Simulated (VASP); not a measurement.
# Hf7NO16 (a cell with a defect) in VASP: a series of runs, part 2 of 2

VASP 6.6.1.

## 3. Single point, PBE, collinear spin

Input file INCAR:

```
SYSTEM = Hf7NO16
PREC = Accurate ; ENCUT = 520
EDIFF = 1E-6 ; ISMEAR = -1
SIGMA = 0.01 ; LREAL = .FALSE.
LASPH = .TRUE. ; NELM = 200
ALGO = Normal ; ISIF = 2
LWAVE = .FALSE. ; LCHARG = .FALSE.
ISPIN = 2 ; MAGMOM = 0 0 0 0 0 0 0 0.01 0.34 0 0.48 0.01 0 0.01 0 0.01 0 0.01 0 0.01 0.02 0.01 0 0.12
LORBIT = 11 ; NUPDOWN = 1.0
LMAXMIX = 4 ; GGA = PE
NBANDS = 108 ; GGA_COMPAT = .FALSE.
```

Input file KPOINTS:

```
regular mesh
0
G
  1 1 1
  0 0 0
```

Input file POSCAR:

```
Hf7NO16
1.0
    0.0000000000      5.0697034780      5.1017273329
    5.2943205230      0.0000000000      5.1017273329
    5.2943205230      5.0697034780      0.0000000000
Hf N O
7 1 16
Direct
    0.2624931424      0.0191911651      0.0154204943
    0.2835701358      0.4779989293      1.0041973530
    0.8132340424      0.9681547672      0.4905860797
    0.2084668573      0.0481222888      0.4988781658
    0.7331986039      0.5286948510     -0.0156458216
    0.2583992364      0.4875172548      0.4745530057
    0.7737438694      1.0282698517      0.9503432912
    0.5829868901      0.6340313781      0.4273637538
    0.0280499707      0.3256219550      0.0766719288
    0.5490055840      0.7580434547      0.5213427542
    0.3405636349      0.3561643607      0.7706033326
    0.9205537016      0.9768033352      0.1605408010
    0.1442511922      0.3903071273      0.3399462491
    0.6233998500      0.8905529969      0.8501456729
    0.3723361325      0.6569086681      0.1078491878
    0.8713240691      0.1418624962      0.5948736516
    0.1664723043      0.8517479727      0.3934613760
    0.6386680762      0.3662561519      0.9094963620
    0.4287887139      0.0822099317      0.1537751992
    0.9186881483      0.6067465521      0.6583003187
    0.2030531405      0.1320277979      0.7228794327
    0.7185053524      0.6673495002      0.2322140806
    0.0861453135      0.7789780249      0.8519766289
    0.5730268656      0.2627780432      0.3796776856
```

Potentials or basis: VASP PAW PBE potentials, release 64 (Hf_pv, N, O).

Command:

```console
$ cat potpaw_PBE.64/Hf_pv/POTCAR potpaw_PBE.64/N/POTCAR potpaw_PBE.64/O/POTCAR > POTCAR
$ mpirun -np 1 vasp_gam > vasp.out
```

OUTCAR:

```text
SYSTEM = Hf7NO16
   PREC = Accurate
   ENCUT = 520
   EDIFF = 1E-6
   ISMEAR = -1
   LREAL = .FALSE.
   LASPH = .TRUE.
   NELM = 200
   ISIF = 2
   ISPIN = 2
   LORBIT = 11
   NUPDOWN = 1.0
   GGA = PE

 ion  position               nearest neighbor table
   1  0.262  0.019  0.015-  21 2.04   9 2.17  15 2.18  14 2.19  19 2.21  17 2.26  12 2.27  11 2.33
                             3 3.40   2 3.41   4 3.48   7 3.50   5 3.55   6 3.60   6 3.66   7 3.74
   2  0.284  0.478  0.004-  23 2.01  13 2.01  11 2.11  18 2.12  15 2.25   9 2.32  19 2.36   4 3.36
                             5 3.36   6 3.40   1 3.41   7 3.47   5 3.86
   3  0.813  0.968  0.491-  24 2.05  16 2.06  17 2.10  12 2.13  20 2.16  14 2.20  10 2.86   4 3.21
                             5 3.39   1 3.40   6 3.42   7 3.48   5 3.86
   4  0.208  0.048  0.499-  16 2.01  21 2.01  13 2.06  17 2.14  19 2.19  10 2.34  23 2.36   3 3.21
                             7 3.26   6 3.33   2 3.36   1 3.48
   5  0.733  0.529  0.984-  18 2.01  20 2.01   9 2.10  15 2.15  14 2.15  22 2.45  24 2.57   2 3.36
                             3 3.39   6 3.55   1 3.55   7 3.68   7 3.70   1 3.81   6 3.82   2 3.86
   6  0.258  0.488  0.475-  13 2.06  24 2.08  20 2.11  11 2.12  15 2.20  17 2.22  21 2.38   4 3.33
                             2 3.40   3 3.42   5 3.55   1 3.60   1 3.66   5 3.82
[... 499 lines left out ...]

  FREE ENERGIE OF THE ION-ELECTRON SYSTEM (eV)
  ---------------------------------------------------
  free  energy   TOTEN  =      -228.1002735158 eV

  energy  without entropy=     -228.1002735158  energy(sigma->0) =     -228.10027352

 total charge

# of ion       s       p       d       tot
------------------------------------------
    1        0.298   6.587   1.402   8.287
    2        0.315   6.594   1.516   8.425
    3        0.313   6.589   1.488   8.389
    4        0.320   6.623   1.537   8.480
    5        0.317   6.574   1.490   8.381
    6        0.305   6.582   1.441   8.328
[... 16 lines left out ...]
   23        1.559   3.508   0.000   5.067
   24        1.563   3.474   0.000   5.037
--------------------------------------------------
tot         28.531 104.734  10.296 143.560

 magnetization (x)

# of ion       s       p       d       tot
------------------------------------------
    1       -0.001  -0.002  -0.011  -0.015
    2       -0.001  -0.003  -0.006  -0.010
    3       -0.000  -0.000  -0.003  -0.003
    4       -0.000  -0.000   0.000  -0.000
    5       -0.001  -0.003   0.001  -0.003
    6       -0.001  -0.003  -0.009  -0.013
[... 16 lines left out ...]
   23        0.000   0.000   0.000   0.000
   24        0.002   0.100   0.000   0.102
--------------------------------------------------
tot          0.014   0.838  -0.027   0.825
```

stdout:

```text
POSCAR found type information on POSCAR HfN O
 POSCAR found :  3 types and      24 ions
 scaLAPACK will be used
 -----------------------------------------------------------------------------
|                                                                             |
|                                                                             |
|     You have a (more or less) 'large supercell' and for larger cells it     |
|     might be more efficient to use real-space projection operators.         |
|     Therefore, try LREAL= Auto in the INCAR file.                           |
|     Mind: For very accurate calculation, you might also keep the            |
|     reciprocal projection scheme (i.e. LREAL=.FALSE.).                      |
|                                                                             |
 -----------------------------------------------------------------------------

 LDA part: xc-table for (Slater+PW92), standard interpolation
 POSCAR, INCAR and KPOINTS ok, starting setup
 FFT: planning ... GRIDC
 FFT: planning ... GRID_SOFT
 FFT: planning ... GRID
 WAVECAR not read
 entering main loop
```

Wall time 2.2 min (1 thread of AMD EPYC 7R43 (Zen 3), shared host); peak memory 0.49 GiB.

What came out:

```
Free energy                                           : -228.1003 eV
Pressure                                              : -0.5 GPa
Largest force                                         : 0.525 eV/Å
Net moment                                            : 1.00 μB per cell
Site moments                                          : Hf -0.01, -0.00, +0.00 (each value once); N +0.01; O +0.29, +0.00, +0.40, +0.01, -0.00, +0.10 (each value once) μB
Valence electrons inside the program's atomic spheres : Hf 8.29, 8.43, 8.39, 8.48, 8.38, 8.33, 8.28; N 3.71; O 5.00, 5.08, 4.99, 5.07, 5.13, 5.09, 5.10, 5.11, 5.12, 5.04 (each value once)
```

Forces in eV/Å, atoms in the order of the input:
```
Hf  -0.068 -0.020  0.290
Hf  -0.087 -0.032 -0.138
Hf  -0.033  0.152  0.239
Hf  -0.026 -0.228  0.232
Hf  -0.221 -0.383 -0.067
Hf  -0.208 -0.132 -0.200
Hf  -0.062 -0.043  0.445
N   -0.053 -0.017 -0.321
O    0.134  0.106  0.235
O    0.429 -0.015  0.077
O    0.101 -0.123  0.001
O    0.168 -0.044 -0.248
O   -0.105  0.284  0.174
O   -0.045  0.062 -0.126
O   -0.021 -0.009  0.020
O    0.013  0.106 -0.252
O    0.056  0.032 -0.160
O    0.118  0.227 -0.063
O    0.125 -0.152 -0.121
O    0.094  0.135  0.046
O   -0.037  0.107 -0.270
O   -0.415 -0.177  0.269
O    0.007  0.129 -0.059
O    0.137  0.034 -0.001
```

Caveat: the k points lie up to 1.06 Å⁻¹ apart; the standard files for N, O and F lose accuracy on very short bonds; the total moment is fixed, so each spin has its own Fermi level.

## 4. Single point, PBE, collinear spin

Input file INCAR:

```
PREC = Accurate
ENCUT = 520
EDIFF = 1E-6
ISMEAR = 0
SIGMA = 0.01
LREAL = False
LASPH = True
NELM = 200
ALGO = Normal
ISIF = 2
LWAVE = False
LCHARG = False
ISPIN = 2
MAGMOM = 0 0 0 0 0 0 0 0.01 0.32 0 0.48 0.02 0 0.01 0 0.01 0 0.03 0 0.01 0.02 0.01 0 0.11
LORBIT = 11
NUPDOWN = 1.0
LMAXMIX = 4
GGA = PE
NBANDS = 108
GGA_COMPAT = False
```

Input file KPOINTS:

```
Automatic mesh
0
Gamma
  1 1 1
  0.25 0.25 0.25
```

POSCAR, as its differences from that of step 3:

```diff
@@ -2,5 +2,5 @@
 1.0
-    0.0000000000      5.0697034780      5.1017273329
-    5.2943205230      0.0000000000      5.1017273329
-    5.2943205230      5.0697034780      0.0000000000
+    0.0000000000      5.0697034800      5.1017273300
+    5.2943205200      0.0000000000      5.1017273300
+    5.2943205200      5.0697034800      0.0000000000
 Hf N O
```

Command:

```console
$ cat potpaw_PBE.64/Hf_pv/POTCAR potpaw_PBE.64/N/POTCAR potpaw_PBE.64/O/POTCAR > POTCAR
$ mpirun -np 1 vasp_std > vasp.out
```

It took 8.7 min on 1 thread of AMD EPYC 7R43 (Zen 3), shared host; peak memory 0.59 GiB.

The run converged. Its results:

```
Free energy                                           : -228.1827 eV
Pressure                                              : -0.6 GPa
Largest force                                         : 0.535 eV/Å
Net moment                                            : 1.00 μB per cell
Site moments                                          : Hf -0.01, -0.00, +0.00 (each value once); N +0.02; O +0.28, +0.01, +0.40, +0.02, +0.00, -0.00, +0.08 (each value once) μB
Valence electrons inside the program's atomic spheres : Hf 8.28, 8.43, 8.39, 8.48, 8.38, 8.33 (each value once); N 3.71; O 5.00, 5.08, 4.99, 5.07, 5.13, 5.09, 5.10, 5.11, 5.12, 5.04 (each value once)
```

Forces in eV/Å, atoms in the order of the input:
```
Hf   0.010 -0.026  0.129
Hf  -0.095  0.058 -0.163
Hf   0.110  0.023 -0.041
Hf   0.009 -0.072  0.109
Hf  -0.132 -0.101 -0.127
Hf  -0.150  0.030 -0.330
Hf  -0.049 -0.030  0.183
N    0.091  0.044 -0.297
O    0.032  0.020  0.156
O    0.341 -0.024  0.055
O    0.125 -0.090  0.038
O    0.112 -0.017 -0.107
O   -0.111  0.142  0.081
O   -0.033  0.110  0.004
O   -0.005 -0.059  0.023
O    0.004  0.095 -0.127
O   -0.023  0.022  0.003
O    0.018  0.084 -0.051
O    0.109 -0.171 -0.048
O    0.100 -0.050  0.119
O   -0.040  0.115 -0.109
O   -0.397 -0.182  0.309
O    0.006  0.081  0.034
O   -0.033 -0.002  0.158
```

Stress tensor (GPa, compression positive):
```
-2.24  1.30  0.13
 1.30 -2.70  1.74
 0.13  1.74  3.24
```

Caveat: the k points lie up to 1.06 Å⁻¹ apart; the standard files for N, O and F lose accuracy on very short bonds; the total moment is fixed, so each spin has its own Fermi level.
